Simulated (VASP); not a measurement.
## YN (rock salt): computed properties

The numbers are results of r2SCAN meta-GGA, VASP's PBE PAW potentials (set 64) (plane waves; VASP 6.6.1), not measurements.

```yaml
space_group: Fm-3m (225)
cell: a = b = c = 4.896 Å, α = β = γ = 90.00°
volume_per_atom: 14.67 Å³/atom
band gap (over mesh and band path): 0.60 eV
smallest direct gap (over mesh and band path): 1.00 eV
band_edge_character_without_spin_orbit_coupling: indirect, Γ to X
band_gap_with_spin_orbit_coupling: 0.58 eV
density: 5.82 g/cm³
```

```cif
data_N4Y4
_chemical_formula_sum 'Y4 N4'
_space_group_name_H-M_alt 'Fm-3m'
_space_group_IT_number 225
_space_group_name_Hall '-F 4 2 3'
_cell_length_a 4.89635
_cell_length_b 4.89635
_cell_length_c 4.89635
_cell_angle_alpha 90.000
_cell_angle_beta 90.000
_cell_angle_gamma 90.000
loop_
_atom_site_label
_atom_site_type_symbol
_atom_site_symmetry_multiplicity
_atom_site_Wyckoff_symbol
_atom_site_fract_x
_atom_site_fract_y
_atom_site_fract_z
_atom_site_occupancy
Y1 Y 4 a 0.00000 0.00000 0.00000 1
N1 N 4 b 0.50000 0.50000 0.50000 1
```
(The calculation used a cell of 2 atoms; values per cell refer to that cell.)

Measured: a 4.877 Å (computed value off by +0.4 %), as given by G. Soto et al., Computational Materials Science (2007), arXiv:cond-mat/0703568. The calculation is for a static lattice, while the measured a holds thermal and zero-point effects, which are part of the difference.

The compound is YN in the rock salt structure. It was relaxed first. Symmetry was kept, so distortions that lower it aren't found.
